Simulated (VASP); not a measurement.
# KMgF3 (Pm-3m) in VASP: single point with B3LYP

Aim: the single point of KMgF3 with B3LYP.

All numbers are computed with VASP 6.6.1; they aren't measurements. Logs are shortened: lines on timing, memory, paths and dates and some standing lists are left out, and cuts for length are marked.

## 1. The cell of the first run

It takes space group Pm-3m (No. 221, cubic). Conventional cell: a = 3.986 Å, b = 3.986 Å, c = 3.986 Å, α = 90.00°, β = 90.00°, γ = 90.00°. Within 3.7 Å of K (site symmetry m-3m) lie 12 F at 2.82 Å and 8 Mg at 3.45 Å. Within 2.6 Å of Mg (site symmetry m-3m) lie 6 F at 1.99 Å. Within 2.6 Å of F (site symmetry 4/mmm) lie 2 Mg at 1.99 Å.

## 2. Single point, B3LYP

Contents of POSCAR:

```
KMgF3
1.0
    3.9859000000      0.0000000000      0.0000000000
    0.0000000000      3.9859000000      0.0000000000
    0.0000000000      0.0000000000      3.9859000000
K Mg F
1 1 3
Direct
    0.5000000000      0.5000000000      0.5000000000
    0.0000000000      0.0000000000      0.0000000000
    0.5000000000      0.0000000000      0.0000000000
    0.0000000000      0.5000000000      0.0000000000
    0.0000000000      0.0000000000      0.5000000000
```

Contents of INCAR.step1:

```
PREC     = Accurate       # precision mode
ENCUT    = 520            # plane-wave cutoff, eV
EDIFF    = 1E-5           # SCF threshold, eV
ISMEAR   = 0              # smearing method
SIGMA    = 0.02           # smearing width, eV
LREAL    = F              # projectors in reciprocal space
LASPH    = T              # aspherical terms in the spheres
NELM     = 60             # most SCF steps
ALGO     = Normal         # electronic algorithm
ISIF     = 2              # what is computed and relaxed
LWAVE    = T              # write WAVECAR
LCHARG   = F              # write CHGCAR
NBANDS   = 24             # bands
GGA      = PE             # functional
LUSENCCL = F
```

Contents of INCAR.step2:

```
PREC     = Accurate       # precision mode
ENCUT    = 520            # plane-wave cutoff, eV
EDIFF    = 1E-7           # SCF threshold, eV
ISMEAR   = 0              # smearing method
SIGMA    = 0.02           # smearing width, eV
LREAL    = F              # projectors in reciprocal space
LASPH    = T              # aspherical terms in the spheres
NELM     = 60             # most SCF steps
ALGO     = Normal         # electronic algorithm
ISIF     = 2              # what is computed and relaxed
LWAVE    = F              # write WAVECAR
LCHARG   = F              # write CHGCAR
GGA      = B3             # functional
LHFCALC  = T              # exact exchange
AEXX     = 0.2            # exact-exchange fraction
AGGAX    = 0.72         
AGGAC    = 0.81         
ALDAC    = 0.19         
PRECFOCK = Fast         
NBANDS   = 24             # bands
ISTART   = 1            
LUSENCCL = F
```

Contents of KPOINTS:

```
Automatic mesh
0
Gamma
  4 4 4
```

Potentials or basis: VASP PAW PBE potentials, release 64 (K_sv, Mg, F).

Launch:

```bash
cat potpaw_PBE.64/K_sv/POTCAR potpaw_PBE.64/Mg/POTCAR potpaw_PBE.64/F/POTCAR > POTCAR
cp INCAR.step1 INCAR
mpirun -np 1 vasp_std > vasp.out
cp INCAR.step2 INCAR
mpirun -np 1 vasp_std > vasp.out
```

OUTCAR:

```text
PREC = Accurate
   ENCUT = 520
   EDIFF = 1E-7
   ISMEAR = 0
   LREAL = F
   LASPH = T
   NELM = 60
   ISIF = 2
   GGA = B3
   LHFCALC = T
   AEXX = 0.2
   PRECFOCK = Fast
   ISTART = 1

 ion  position               nearest neighbor table
   1  0.500  0.500  0.500-   3 2.82   4 2.82   5 2.82   3 2.82   4 2.82   3 2.82   5 2.82   3 2.82
                             4 2.82   5 2.82   4 2.82   5 2.82   2 3.45   2 3.45   2 3.45   2 3.45
   2  0.000  0.000  0.000-   3 1.99   4 1.99   5 1.99   5 1.99   4 1.99   3 1.99   1 3.45   1 3.45
                             1 3.45   1 3.45   1 3.45   1 3.45   1 3.45   1 3.45
   3  0.500  0.000  0.000-   2 1.99   2 1.99   1 2.82   1 2.82   1 2.82   1 2.82
   4  0.000  0.500  0.000-   2 1.99   2 1.99   1 2.82   1 2.82   1 2.82   1 2.82
   5  0.000  0.000  0.500-   2 1.99   2 1.99   1 2.82   1 2.82   1 2.82   1 2.82

  LATTYP: Found a simple cubic cell.
 ALAT       =     3.9859000000

  Lattice vectors:

 A1 = (   3.9859000000,   0.0000000000,   0.0000000000)
 A2 = (   0.0000000000,   3.9859000000,   0.0000000000)
 A3 = (   0.0000000000,   0.0000000000,   3.9859000000)

Analysis of symmetry for initial positions (statically):
=====================================================================
 Subroutine PRICEL returns:
 Original cell was already a primitive cell.

 Routine SETGRP: Setting up the symmetry group for a
 simple cubic supercell.

 Subroutine GETGRP returns: Found 48 space group operations
 (whereof 48 operations were pure point group operations)
 out of a pool of 48 trial point group operations.

The static configuration has the point symmetry O_h .

Analysis of symmetry for dynamics (positions and initial velocities):
=====================================================================
 Subroutine PRICEL returns:
 Original cell was already a primitive cell.

 Routine SETGRP: Setting up the symmetry group for a
 simple cubic supercell.

 Subroutine GETGRP returns: Found 48 space group operations
 (whereof 48 operations were pure point group operations)
 out of a pool of 48 trial point group operations.

The dynamic configuration has the point symmetry O_h .

 Subroutine INISYM returns: Found 48 space group operations
 (whereof 48 operations are pure point group operations),
 and found     1 'primitive' translations

----------------------------------------------------------------------------------------

                                     Primitive cell

  volume of cell :      63.3256

  direct lattice vectors                    reciprocal lattice vectors
     3.985900000  0.000000000  0.000000000     0.250884367  0.000000000  0.000000000
     0.000000000  3.985900000  0.000000000     0.000000000  0.250884367  0.000000000
     0.000000000  0.000000000  3.985900000     0.000000000  0.000000000  0.250884367

  length of vectors
     3.985900000  3.985900000  3.985900000     0.250884367  0.250884367  0.250884367

  position of ions in fractional coordinates (direct lattice)
     0.500000000  0.500000000  0.500000000
     0.000000000  0.000000000  0.000000000
     0.500000000  0.000000000  0.000000000
     0.000000000  0.500000000  0.000000000
     0.000000000  0.000000000  0.500000000

  ion indices of the primitive-cell ions
   primitive index   ion index
                 1           1
                 2           2
                 3           3
                 4           4
                 5           5

----------------------------------------------------------------------------------------

 KPOINTS: Automatic mesh

Automatic generation of k-mesh.
 Grid dimensions read from file:
 generate k-points for:    4    4    4

 Generating k-lattice:

  Cartesian coordinates                     Fractional coordinates (reciprocal lattice)
     0.062721092  0.000000000  0.000000000     0.250000000  0.000000000  0.000000000
     0.000000000  0.062721092  0.000000000     0.000000000  0.250000000  0.000000000
     0.000000000  0.000000000  0.062721092     0.000000000  0.000000000  0.250000000

  Length of vectors
     0.062721092  0.062721092  0.062721092

  Shift w.r.t. Gamma in fractional coordinates (k-lattice)
     0.000000000  0.000000000  0.000000000

 Subroutine IBZKPT returns following result:
 ===========================================

 Found     10 irreducible k-points:

 Following reciprocal coordinates:
            Coordinates               Weight
  0.000000  0.000000  0.000000      1.000000
  0.250000  0.000000  0.000000      6.000000
  0.500000  0.000000  0.000000      3.000000
  0.250000  0.250000  0.000000     12.000000
  0.500000  0.250000  0.000000     12.000000
  0.500000  0.500000  0.000000      3.000000
  0.250000  0.250000  0.250000      8.000000
  0.500000  0.250000  0.250000     12.000000
  0.500000  0.500000  0.250000      6.000000
  0.500000  0.500000  0.500000      1.000000
   k-points           NKPTS =     10   k-points in BZ     NKDIM =     64   number of bands    NBANDS=     24
   number of dos      NEDOS =    301   number of ions     NIONS =      5
   total plane-waves  NPLWV =  27000
   dimension x,y,z NGX =    30 NGY =   30 NGZ =   30
   dimension x,y,z NGXF=    60 NGYF=   60 NGZF=   60
   ions per type =               1   1   3
   NGX,Y,Z   is equivalent  to a cutoff of  12.51, 12.51, 12.51 a.u.
   NGXF,Y,Z  is equivalent  to a cutoff of  25.03, 25.03, 25.03 a.u.
 SYSTEM =  unknown system
   PREC   = accura    normal or accurate (medium, high low for compatibility)
   ISTART =      1    job   : 0-new  1-cont  2-samecut
   ICHARG =      0    charge: 1-file 2-atom 10-const
   ISPIN  =      1    spin polarized calculation?
   LNONCOLLINEAR =      F non collinear calculations
   LSORBIT =      F    spin-orbit coupling
   LASPH  =      T    aspherical Exc in radial PAW
   ENCUT  =  520.0 eV  38.22 Ry    6.18 a.u.   7.41  7.41  7.41*2*pi/ulx,y,z
   NELM   =     60;   NELMIN=  2; NELMDL=  0     # of ELM steps
   EDIFF  = 0.1E-06   stopping-criterion for ELM
   LREAL  =      F    real-space projection
   EDIFFG = 0.1E-05   stopping-criterion for IOM
   NSW    =      0    number of steps for IOM
   IBRION =     -1    ionic relax: 0-MD 1-quasi-New 2-CG
   NFREE  =      0    steps in history (QN), initial steepest desc. (CG)
   ISIF   =      2    stress and relaxation
   ISYM   =      3    0-nonsym 1-usesym 2-fastsym
   POTIM  = 0.5000    time-step for ionic-motion
   TEBEG  =    0.0;   TEEND  =   0.0 temperature during run
   PSTRESS=    0.0 pullay stress
   NELECT =      32.0000    total number of electrons
   NUPDOWN=      -1.0000    fix difference up-down
   EMIN   =  10.00;   EMAX   =-10.00  energy-range for DOS
   EFERMI =   0.00;   METHOD = LEGACY
   ISMEAR =     0;   SIGMA  =   0.02  broadening in eV -4-tet -1-fermi 0-gaus
   EFERMI_NEDOS =   21; number of points for ismear=-14 and -15
   IALGO  =     38    algorithm
   IMIX   =      1    mixing-type and parameters
     AMIX     =   0.40;   BMIX     =  1.00
     AMIX_MAG =   1.60;   BMIX_MAG =  1.00
  volume/ion in A,a.u.               =      12.67        85.47
  Fermi-wavevector in a.u.,A,eV,Ry     =   1.303962  2.464132 23.134232  1.700318
  Thomas-Fermi vector in A             =   2.434930
   LORBIT       =      0    0 simple, 1 ext, 2 COOP (PROOUT), +10 PAW based schemes
   GGA     = B3    functional components
   LHFCALC =     T    Hartree Fock is set to
   PRECFOCK=fast      Normal, Fast or Accurate (Low or Medium for compatibility)
   ENCUT4O =  -1.0   cutoff for four orbital integrals eV
   NKREDX  =     1    reduce k-point grid by
   NKREDY  =     1    reduce k-point grid by
   NKREDZ  =     1    reduce k-point grid by
   AEXX    =    0.2000 exact exchange contribution
   HFSCREEN=    0.0000 screening length (either q_TF or 0.3 A-1)
   HFSCREENC=   0.0000 screening length for correlation (either q_TF or 0.3 A-1)
   ENCUTFOCK=  -1.0 apply spherical cutoff to Coloumb kernel
   IVDW    =     0    specifies the selected vdW correction
   LEPSILON=     F    determine dielectric tensor
   LRPA    =     F    only Hartree local field effects (RPA)
 non-spin polarized calculation
 Gauss-broadening in eV      SIGMA  =   0.02
  energy-cutoff  :      520.00
  volume of cell :       63.33
 maximum number of plane-waves:      1743
 NGX is ok and might be reduce to    30
  NGX = 16; NGY = 16; NGZ = 16

 number of electron      31.9999958 magnetization

 Free energy of the ion-electron system (eV)
  ---------------------------------------------------
  ext. energy  EPLUGINS =         0.00000000
  ---------------------------------------------------
  free energy    TOTEN  =       -29.26403599 eV

  energy without entropy =      -29.26403599  energy(sigma->0) =      -29.26403599

 E-fermi :  -3.1709     XC(G=0):  -7.9665

 val. band max:       -3.3312777702   @ k =   0.5000   0.5000   0.5000
 cond. band min:       6.4769856554   @ k =   0.0000   0.0000   0.0000
 fundamental gap:      9.8082634257
 Fermi energy:        -3.1709149998

 k-point     1 :       0.0000    0.0000    0.0000
  band No.  band energies     occupation
      1     -30.0053      2.00000
      2     -24.5553      2.00000
      3     -23.8794      2.00000
      4     -23.8794      2.00000
      5     -12.4880      2.00000
      6     -12.4880      2.00000
[... 16 lines left out ...]
     23      13.2389      0.00000
     24      16.4276      0.00000

 k-point     2 :       0.2500    0.0000    0.0000
  band No.  band energies     occupation
      1     -29.9897      2.00000
      2     -24.4894      2.00000
      3     -23.9601      2.00000
      4     -23.8744      2.00000
      5     -12.4725      2.00000
      6     -12.4564      2.00000
[... 16 lines left out ...]
     23      13.2637      0.00000
     24      16.0749      0.00000

 k-point     3 :       0.5000    0.0000    0.0000
  band No.  band energies     occupation
      1     -29.9741      2.00000
      2     -24.3968      2.00000
      3     -24.0679      2.00000
      4     -23.8695      2.00000
      5     -12.4573      2.00000
      6     -12.4242      2.00000
[... 16 lines left out ...]
     23      13.8796      0.00000
     24      14.7721      0.00000
[... 136 lines left out ...]
 k-point     9 :       0.5000    0.5000    0.2500
  band No.  band energies     occupation
      1     -29.9451      2.00000
      2     -24.0962      2.00000
      3     -24.0796      2.00000
      4     -24.0796      2.00000
      5     -12.6219      2.00000
      6     -12.6219      2.00000
[... 16 lines left out ...]
     23      13.7454      0.00000
     24      13.7454      0.00000

 k-point    10 :       0.5000    0.5000    0.5000
  band No.  band energies     occupation
      1     -29.9379      2.00000
      2     -24.0697      2.00000
      3     -24.0697      2.00000
      4     -24.0697      2.00000
      5     -12.6845      2.00000
      6     -12.6845      2.00000
[... 16 lines left out ...]
     23      14.5281      0.00000
     24      14.5281      0.00000

------------------------ aborting loop because EDIFF is reached ----------------------------------------

  FORCE on cell =-STRESS in cart. coord.  units (eV):
  Direction    XX          YY          ZZ          XY          YZ          ZX
  --------------------------------------------------------------------------------------
  -------------------------------------------------------------------------------------
  Total        0.7601823      0.7601823      0.7601823     -0.0000000     -0.0000000     -0.0000000
  in kB       19.2330922     19.2330922     19.2330922     -0.0000000     -0.0000000     -0.0000000
  external PRESSURE =      19.2330922 kB  Pullay stress =       0.0000000 kB

 VOLUME and BASIS-vectors are now :
 -----------------------------------------------------------------------------
  energy-cutoff  :      520.00
  volume of cell :       63.33
      direct lattice vectors                 reciprocal lattice vectors
     3.985900000  0.000000000  0.000000000     0.250884367  0.000000000  0.000000000
     0.000000000  3.985900000  0.000000000     0.000000000  0.250884367  0.000000000
     0.000000000  0.000000000  3.985900000     0.000000000  0.000000000  0.250884367

 POSITION                                       TOTAL-FORCE (eV/Angst)
 -----------------------------------------------------------------------------------
      1.99295      1.99295      1.99295         0.000000      0.000000      0.000000
      0.00000      0.00000      0.00000         0.000000      0.000000      0.000000
      1.99295      0.00000      0.00000         0.000000      0.000000      0.000000
      0.00000      1.99295      0.00000         0.000000      0.000000      0.000000
      0.00000      0.00000      1.99295         0.000000      0.000000      0.000000
 -----------------------------------------------------------------------------------
    total drift:                                0.000000      0.000000      0.000000

  FREE ENERGIE OF THE ION-ELECTRON SYSTEM (eV)
  ---------------------------------------------------
  free  energy   TOTEN  =       -29.2640359923 eV

  energy  without entropy=      -29.2640359923  energy(sigma->0) =      -29.26403599
```

Wall time 20 min (1 × NVIDIA H100 80GB with 1 thread of AMD EPYC 7R13 (Zen 3), shared host); peak memory 1.2 GiB.

What came out:

```yaml
Free_energy: -29.2640 eV
Pressure: 1.9 GPa
Band_gap_on_the_k_mesh: 9.81 eV (least direct gap 10.11 eV)
```

Caveat: the PAW data sets were made with another functional, which shifts forces and pressure a little. A k mesh can miss the band edges.
